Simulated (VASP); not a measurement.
# GdAl (Pm-3m) in VASP: further runs

Runs on GdAl. Level: r2SCAN. Tasks: single point.

Program: VASP 6.6.1. These are calculated values, not measurements. Logs are shortened: lines on timing, memory, paths and dates and some standing lists are left out, and cuts for length are marked.

**1. The cell of the first run**

It takes space group Pm-3m (No. 221, cubic). Conventional cell: a = 3.745 Å, b = 3.745 Å, c = 3.745 Å, α = 90.00°, β = 90.00°, γ = 90.00°. Gd (site symmetry m-3m) has 8 Al at 3.24 Å and 6 Gd at 3.75 Å within 4.3 Å. Al (site symmetry m-3m) has 8 Gd at 3.24 Å and 6 Al at 3.75 Å within 4.3 Å.

**2. Single point, r2SCAN, collinear spin, ferromagnetic start (26.26 Å³/atom)**

Input file POSCAR:

```
GdAl
1.0
    3.7450752310      0.0000000000      0.0000000000
    0.0000000000      3.7450752310      0.0000000000
    0.0000000000      0.0000000000      3.7450752310
Gd Al
1 1
Direct
    0.0000000000      0.0000000000      0.0000000000
    0.5000000000      0.5000000000      0.5000000000
```

Input file INCAR.step1:

```
  ALGO = Normal
  EDIFF = 1E-4
  ENCUT = 520
  GGA = PE
  ISMEAR = -1
  ISPIN = 2
  LASPH = True
  LCHARG = False
  LMAXMIX = 6
  LREAL = False
  LWAVE = True
  MAGMOM = 7 0
  NBANDS = 22
  NELM = 150
  PREC = Accurate
  SIGMA = 0.05
```

Input file INCAR.step2:

```
  ALGO = Normal
  EDIFF = 1E-6
  ENCUT = 520
  ISIF = 2
  ISMEAR = -1
  ISPIN = 2
  ISTART = 1
  LASPH = True
  LCHARG = True
  LELF = True
  LMAXMIX = 6
  LMIXTAU = True
  LORBIT = 11
  LREAL = False
  LVHAR = True
  LWAVE = False
  MAGMOM = 7 0
  METAGGA = R2SCAN
  NBANDS = 22
  NELM = 150
  PREC = Accurate
  SIGMA = 0.05
```

Input file KPOINTS:

```
k-points
0
Gamma
  9 9 9
```

Potentials or basis: VASP PAW PBE potentials, release 64 (Gd, Al).

Command:

```console
> cat potpaw_PBE.64/Gd/POTCAR potpaw_PBE.64/Al/POTCAR > POTCAR
> cp INCAR.step1 INCAR
> mpirun -np 1 vasp_std > vasp.out
> cp INCAR.step2 INCAR
> mpirun -np 1 vasp_std > vasp.out
```

OUTCAR:

```text
EDIFF = 1E-6
   ENCUT = 520
   ISIF = 2
   ISMEAR = -1
   ISPIN = 2
   ISTART = 1
   LASPH = True
   LORBIT = 11
   LREAL = False
   METAGGA = R2SCAN
   NELM = 150
   PREC = Accurate

 ion  position               nearest neighbor table
   1  0.000  0.000  0.000-   2 3.24   2 3.24   2 3.24   2 3.24   2 3.24   2 3.24   2 3.24   2 3.24

   2  0.500  0.500  0.500-   1 3.24   1 3.24   1 3.24   1 3.24   1 3.24   1 3.24   1 3.24   1 3.24

  LATTYP: Found a simple cubic cell.
 ALAT       =     3.7450752310

  Lattice vectors:

 A1 = (   3.7450752310,   0.0000000000,   0.0000000000)
 A2 = (   0.0000000000,   3.7450752310,   0.0000000000)
 A3 = (   0.0000000000,   0.0000000000,   3.7450752310)

Analysis of symmetry for initial positions (statically):
=====================================================================
 Subroutine PRICEL returns:
 Original cell was already a primitive cell.

 Routine SETGRP: Setting up the symmetry group for a
 simple cubic supercell.

 Subroutine GETGRP returns: Found 48 space group operations
 (whereof 48 operations were pure point group operations)
 out of a pool of 48 trial point group operations.

The static configuration has the point symmetry O_h .

Analysis of symmetry for dynamics (positions and initial velocities):
=====================================================================
 Subroutine PRICEL returns:
 Original cell was already a primitive cell.

 Routine SETGRP: Setting up the symmetry group for a
 simple cubic supercell.

 Subroutine GETGRP returns: Found 48 space group operations
 (whereof 48 operations were pure point group operations)
 out of a pool of 48 trial point group operations.

The dynamic configuration has the point symmetry O_h .

Analysis of structural, dynamic, and magnetic symmetry:
=====================================================================
 Subroutine PRICEL returns:
 Original cell was already a primitive cell.

 Routine SETGRP: Setting up the symmetry group for a
 simple cubic supercell.

 Subroutine GETGRP returns: Found 48 space group operations
 (whereof 48 operations were pure point group operations)
 out of a pool of 48 trial point group operations.

The overall configuration has the point symmetry O_h .

 Subroutine INISYM returns: Found 48 space group operations
 (whereof 48 operations are pure point group operations),
 and found     1 'primitive' translations

----------------------------------------------------------------------------------------

                                     Primitive cell

  volume of cell :      52.5269

  direct lattice vectors                    reciprocal lattice vectors
     3.745075231  0.000000000  0.000000000     0.267017333  0.000000000  0.000000000
     0.000000000  3.745075231  0.000000000     0.000000000  0.267017333  0.000000000
     0.000000000  0.000000000  3.745075231     0.000000000  0.000000000  0.267017333

  length of vectors
     3.745075231  3.745075231  3.745075231     0.267017333  0.267017333  0.267017333

  position of ions in fractional coordinates (direct lattice)
     0.000000000  0.000000000  0.000000000
     0.500000000  0.500000000  0.500000000

  ion indices of the primitive-cell ions
   primitive index   ion index
                 1           1
                 2           2

----------------------------------------------------------------------------------------

 KPOINTS: k-points

Automatic generation of k-mesh.
 Grid dimensions read from file:
 generate k-points for:    9    9    9

 Generating k-lattice:

  Cartesian coordinates                     Fractional coordinates (reciprocal lattice)
     0.029668593  0.000000000  0.000000000     0.111111111  0.000000000  0.000000000
     0.000000000  0.029668593  0.000000000     0.000000000  0.111111111  0.000000000
     0.000000000  0.000000000  0.029668593     0.000000000  0.000000000  0.111111111

  Length of vectors
     0.029668593  0.029668593  0.029668593

  Shift w.r.t. Gamma in fractional coordinates (k-lattice)
     0.000000000  0.000000000  0.000000000

 Subroutine IBZKPT returns following result:
 ===========================================

 Found     35 irreducible k-points:

 Following reciprocal coordinates:
            Coordinates               Weight
  0.000000  0.000000  0.000000      1.000000
  0.111111  0.000000  0.000000      6.000000
  0.222222  0.000000  0.000000      6.000000
  0.333333  0.000000  0.000000      6.000000
  0.444444  0.000000  0.000000      6.000000
  0.111111  0.111111  0.000000     12.000000
[... 16 lines left out ...]
  0.333333  0.333333  0.111111     24.000000
  0.444444  0.333333  0.111111     48.000000
 [... further k-points ...]
   k-points           NKPTS =     35   k-points in BZ     NKDIM =     35   number of bands    NBANDS=     22
   number of dos      NEDOS =    301   number of ions     NIONS =      2
   total plane-waves  NPLWV =  21952
   dimension x,y,z NGX =    28 NGY =   28 NGZ =   28
   dimension x,y,z NGXF=    56 NGYF=   56 NGZF=   56
   ions per type =               1   1
   NGX,Y,Z   is equivalent  to a cutoff of  12.43, 12.43, 12.43 a.u.
   NGXF,Y,Z  is equivalent  to a cutoff of  24.86, 24.86, 24.86 a.u.
 SYSTEM =  unknown system
   PREC   = accura    normal or accurate (medium, high low for compatibility)
   ISTART =      1    job   : 0-new  1-cont  2-samecut
   ICHARG =      0    charge: 1-file 2-atom 10-const
   ISPIN  =      2    spin polarized calculation?
   LNONCOLLINEAR =      F non collinear calculations
   LSORBIT =      F    spin-orbit coupling
   LASPH  =      T    aspherical Exc in radial PAW
   ENCUT  =  520.0 eV  38.22 Ry    6.18 a.u.   6.96  6.96  6.96*2*pi/ulx,y,z
   NELM   =    150;   NELMIN=  2; NELMDL=  0     # of ELM steps
   EDIFF  = 0.1E-05   stopping-criterion for ELM
   LREAL  =      F    real-space projection
   EDIFFG = 0.1E-04   stopping-criterion for IOM
   NSW    =      0    number of steps for IOM
   IBRION =     -1    ionic relax: 0-MD 1-quasi-New 2-CG
   NFREE  =      0    steps in history (QN), initial steepest desc. (CG)
   ISIF   =      2    stress and relaxation
   ISYM   =      2    0-nonsym 1-usesym 2-fastsym
   POTIM  = 0.5000    time-step for ionic-motion
   TEBEG  =    0.0;   TEEND  =   0.0 temperature during run
   PSTRESS=    0.0 pullay stress
   NELECT =      21.0000    total number of electrons
   NUPDOWN=      -1.0000    fix difference up-down
   EMIN   =  10.00;   EMAX   =-10.00  energy-range for DOS
   EFERMI =   0.00;   METHOD = LEGACY
   ISMEAR =    -1;   SIGMA  =   0.05  broadening in eV -4-tet -1-fermi 0-gaus
   EFERMI_NEDOS =   21; number of points for ismear=-14 and -15
   IALGO  =     38    algorithm
   IMIX   =      4    mixing-type and parameters
     AMIX     =   0.40;   BMIX     =  1.00
     AMIX_MAG =   1.60;   BMIX_MAG =  1.00
  volume/ion in A,a.u.               =      26.26       177.23
  Fermi-wavevector in a.u.,A,eV,Ry     =   1.206019  2.279045 19.789418  1.454481
  Thomas-Fermi vector in A             =   2.341698
   LORBIT       =     11    0 simple, 1 ext, 2 COOP (PROOUT), +10 PAW based schemes
   METAGGA = R2SCAN    functional components
   LHFCALC =     F    Hartree Fock is set to
   AEXX    =    0.0000 exact exchange contribution
   IVDW    =     0    specifies the selected vdW correction
   LEPSILON=     F    determine dielectric tensor
   LRPA    =     F    only Hartree local field effects (RPA)
 spin polarized calculation
  energy-cutoff  :      520.00
  volume of cell :       52.53
 maximum number of plane-waves:      1428
 NGX is ok and might be reduce to    28
   NGX = 13   NGY = 13   NGZ = 13

 number of electron      20.9999982 magnetization       7.2209359

 Free energy of the ion-electron system (eV)
  ---------------------------------------------------
  ext. energy  EPLUGINS =         0.00000000
  ---------------------------------------------------
  free energy    TOTEN  =       -48.49251332 eV

  energy without entropy =      -48.48206201  energy(sigma->0) =      -48.48728767

 E-fermi :   4.3074     XC(G=0): -10.5010

 val. band max:        4.2486967891   @ k =   0.0000   0.0000   0.0000
 cond. band min:       4.3085488367   @ k =   0.4444   0.3333   0.0000
 fundamental gap:      0.0598520476
 Fermi energy:         4.3073551002

 spin component 1

 k-point     1 :       0.0000    0.0000    0.0000
  band No.  band energies     occupation
      1     -43.0479      1.00000
      2     -19.5994      1.00000
      3     -19.5994      1.00000
      4     -19.5994      1.00000
      5      -3.5922      1.00000
      6      -1.5151      1.00000
[... 14 lines left out ...]
     21      11.3935      0.00000
     22      13.5430      0.00000

 k-point     2 :       0.1111    0.0000    0.0000
  band No.  band energies     occupation
      1     -43.0464      1.00000
      2     -19.6337      1.00000
      3     -19.5964      1.00000
      4     -19.5964      1.00000
      5      -3.4208      1.00000
      6      -1.5184      1.00000
[... 14 lines left out ...]
     21      11.9447      0.00000
     22      12.8112      0.00000

 k-point     3 :       0.2222    0.0000    0.0000
  band No.  band energies     occupation
      1     -43.0423      1.00000
      2     -19.7191      1.00000
      3     -19.5889      1.00000
      4     -19.5889      1.00000
      5      -2.9268      1.00000
      6      -1.5326      1.00000
[... 14 lines left out ...]
     21      11.4946      0.00000
     22      12.5114      0.00000
[... 476 lines left out ...]
 k-point    23 :       0.3333    0.3333    0.1111
  band No.  band energies     occupation
      1     -43.0263      1.00000
      2     -19.7852      1.00000
      3     -19.7781      1.00000
      4     -19.5930      1.00000
      5      -1.5649      1.00000
      6      -1.5378      1.00000
[... 14 lines left out ...]
     21      11.7811      0.00000
     22      13.7528      0.00000

 k-point    24 :       0.4444    0.3333    0.1111
  band No.  band energies     occupation
      1     -43.0233      1.00000
      2     -19.8398      1.00000
      3     -19.7733      1.00000
      4     -19.5872      1.00000
      5      -1.5606      1.00000
      6      -1.5374      1.00000
[... 14 lines left out ...]
     21      11.5466      0.00000
     22      13.1153      0.00000

 [... further k-points ...]

 spin component 2

 k-point     1 :       0.0000    0.0000    0.0000
  band No.  band energies     occupation
      1     -39.2321      1.00000
      2     -16.9326      1.00000
      3     -16.9326      1.00000
      4     -16.9326      1.00000
      5      -3.3942      1.00000
      6       4.2487      0.76372
[... 14 lines left out ...]
     21      12.3904      0.00000
     22      14.0222      0.00000

 k-point     2 :       0.1111    0.0000    0.0000
  band No.  band energies     occupation
      1     -39.2300      1.00000
      2     -16.9767      1.00000
      3     -16.9285      1.00000
      4     -16.9285      1.00000
      5      -3.2203      1.00000
      6       4.0062      0.99758
[... 14 lines left out ...]
     21      12.8737      0.00000
     22      13.2881      0.00000

 k-point     3 :       0.2222    0.0000    0.0000
  band No.  band energies     occupation
      1     -39.2248      1.00000
      2     -17.0859      1.00000
      3     -16.9179      1.00000
      4     -16.9179      1.00000
      5      -2.7214      1.00000
      6       3.1305      1.00000
[... 14 lines left out ...]
     21      11.9505      0.00000
     22      13.3610      0.00000
[... 476 lines left out ...]
 k-point    23 :       0.3333    0.3333    0.1111
  band No.  band energies     occupation
      1     -39.2037      1.00000
      2     -17.1633      1.00000
      3     -17.1507      1.00000
      4     -16.9189      1.00000
      5      -1.0464      1.00000
      6       2.4364      1.00000
[... 14 lines left out ...]
     21      12.7000      0.00000
     22      14.2214      0.00000

 k-point    24 :       0.4444    0.3333    0.1111
  band No.  band energies     occupation
      1     -39.1999      1.00000
      2     -17.2290      1.00000
      3     -17.1442      1.00000
      4     -16.9107      1.00000
      5      -0.7414      1.00000
      6       2.1470      1.00000
[... 14 lines left out ...]
     21      12.3101      0.00000
     22      13.7272      0.00000

 [... further k-points ...]

------------------------ aborting loop because EDIFF is reached ----------------------------------------

  FORCE on cell =-STRESS in cart. coord.  units (eV):
  Direction    XX          YY          ZZ          XY          YZ          ZX
  --------------------------------------------------------------------------------------
  -------------------------------------------------------------------------------------
  Total       -1.6108669     -1.6108669     -1.6108669     -0.0000000     -0.0000000     -0.0000000
  in kB      -49.1347335    -49.1347335    -49.1347335     -0.0000000     -0.0000000     -0.0000000
  external PRESSURE =     -49.1347335 kB  Pullay stress =       0.0000000 kB

 VOLUME and BASIS-vectors are now :
 -----------------------------------------------------------------------------
  energy-cutoff  :      520.00
  volume of cell :       52.53
      direct lattice vectors                 reciprocal lattice vectors
     3.745075231  0.000000000  0.000000000     0.267017333  0.000000000  0.000000000
     0.000000000  3.745075231  0.000000000     0.000000000  0.267017333  0.000000000
     0.000000000  0.000000000  3.745075231     0.000000000  0.000000000  0.267017333

 POSITION                                       TOTAL-FORCE (eV/Angst)
 -----------------------------------------------------------------------------------
      0.00000      0.00000      0.00000         0.000000      0.000000      0.000000
      1.87254      1.87254      1.87254         0.000000      0.000000      0.000000
 -----------------------------------------------------------------------------------
    total drift:                               -0.000000     -0.000000     -0.000000

  FREE ENERGIE OF THE ION-ELECTRON SYSTEM (eV)
  ---------------------------------------------------
  free  energy   TOTEN  =       -48.4925133243 eV

  energy  without entropy=      -48.4820620124  energy(sigma->0) =      -48.48728767

 total charge

# of ion       s       p       d       f       tot
--------------------------------------------------
    1        2.043   5.626   0.548   6.959  15.176
    2        0.451   0.337   0.000   0.000   0.788
--------------------------------------------------
tot          2.494   5.963   0.548   6.959  15.964

 magnetization (x)

# of ion       s       p       d       f       tot
--------------------------------------------------
    1       -0.004  -0.131   0.152   6.864   6.881
    2       -0.026  -0.029   0.000   0.000  -0.055
--------------------------------------------------
tot         -0.030  -0.160   0.152   6.864   6.826
```

Run time: 4.6 min. Hardware: 1 thread of Intel Xeon Platinum 8488C (Sapphire Rapids), shared host; peak memory 0.23 GiB.

Results:

```yaml
Free_energy: -48.4925 eV
Pressure: -4.9 GPa
Net_moment: 7.22 μB per cell
Site_moments: Gd +6.88; Al -0.06 μB
Valence_electrons_inside_the_program's_atomic_spheres: Gd 15.18; Al 0.79
```

Levels at points of the mesh, in eV from the Fermi level:
Spin up:
```
           k point  band 11  band 12  band 13  band 14  band 15  band 16  band 17  band 18
(0.00, 0.00, 0.00)    -5.82    -5.79    -1.15    -1.15     3.09     3.09     3.09     3.50
```
Spin down:
```
           k point  band 3  band 4  band 5  band 6  band 7  band 8  band 9  band 10  band 11  band 12
(0.00, 0.00, 0.00)  -21.24  -21.24   -7.70   -0.06   -0.06    1.11    1.11     1.11     1.28     1.28
```

Caveat: the cell stands under tension; the PAW data sets were made with another functional, which shifts forces and pressure a little; spin-orbit coupling is left out, which moves the levels of the heavy elements; semilocal functionals describe open f shells poorly, which spoils levels, moments and volumes. The state reached can hang on the start; a lower one may exist.

**3. Single point, r2SCAN, collinear spin, ferromagnetic start (29.84 Å³/atom)**

This run uses another cell than the first one, of 29.84 Å³/atom.

Input file POSCAR:

```
GdAl
1.0
    3.9081058879      0.0000000000      0.0000000000
    0.0000000000      3.9081058879      0.0000000000
    0.0000000000      0.0000000000      3.9081058879
Gd Al
1 1
Direct
    0.0000000000      0.0000000000      0.0000000000
    0.5000000000      0.5000000000      0.5000000000
```

Input file INCAR.step1:

```
SYSTEM = GdAl
  PREC = Accurate
  ENCUT = 520
  ISMEAR = -1
  SIGMA = 0.05
  LREAL = .FALSE.
  LASPH = .TRUE.
  NELM = 150
  ISPIN = 2
  MAGMOM = 7 0
  LMAXMIX = 6
  NBANDS = 22
  GGA = PE
  ALGO = Normal
  EDIFF = 1E-4
  LWAVE = .TRUE.
  LCHARG = .FALSE.
```

Input file INCAR.step2:

```
SYSTEM = GdAl
  PREC = Accurate
  ENCUT = 520
  EDIFF = 1E-6
  ISMEAR = -1
  SIGMA = 0.05
  LREAL = .FALSE.
  LASPH = .TRUE.
  NELM = 150
  ALGO = Normal
  ISIF = 2
  LWAVE = .FALSE.
  LCHARG = .FALSE.
  ISPIN = 2
  MAGMOM = 7 0
  LORBIT = 11
  LMAXMIX = 6
  METAGGA = R2SCAN
  LMIXTAU = .TRUE.
  NBANDS = 22
  ISTART = 1
```

Input file KPOINTS:

```
Automatic mesh
0
G
  9 9 9
  0 0 0
```

Potentials or basis: VASP PAW PBE potentials, release 64 (Gd, Al).

Command:

```console
> cat potpaw_PBE.64/Gd/POTCAR potpaw_PBE.64/Al/POTCAR > POTCAR
> cp INCAR.step1 INCAR
> mpirun -np 1 vasp_std > vasp.out
> cp INCAR.step2 INCAR
> mpirun -np 1 vasp_std > vasp.out
```

Run time: 6.7 min. Hardware: 1 thread of Intel Xeon Platinum 8488C (Sapphire Rapids), shared host; peak memory 0.26 GiB.

It converged, with:

```yaml
Free_energy: -48.1836 eV
Pressure: -8.6 GPa
Net_moment: 7.44 μB per cell
Site_moments: Gd +6.94; Al -0.05 μB
Valence_electrons_inside_the_program's_atomic_spheres: Gd 15.12; Al 0.76
```

Levels at points of the mesh, in eV from the Fermi level:
Spin up:
| k point | band 12 | band 13 | band 14 | band 15 | band 16 | band 17 |
| --- | --- | --- | --- | --- | --- | --- |
| (0.00, 0.00, 0.00) | -6.09 | -1.00 | -1.00 | 2.72 | 2.72 | 2.72 |
Spin down:
| k point | band 3 | band 4 | band 5 | band 6 | band 7 | band 8 | band 9 | band 10 | band 11 | band 12 |
| --- | --- | --- | --- | --- | --- | --- | --- | --- | --- | --- |
| (0.00, 0.00, 0.00) | -21.50 | -21.50 | -7.18 | 0.38 | 0.38 | 0.91 | 0.91 | 0.91 | 1.03 | 1.03 |

Caveat: the cell stands under tension; the PAW data sets were made with another functional, which shifts forces and pressure a little; spin-orbit coupling is left out, which moves the levels of the heavy elements; semilocal functionals describe open f shells poorly, which spoils levels, moments and volumes.
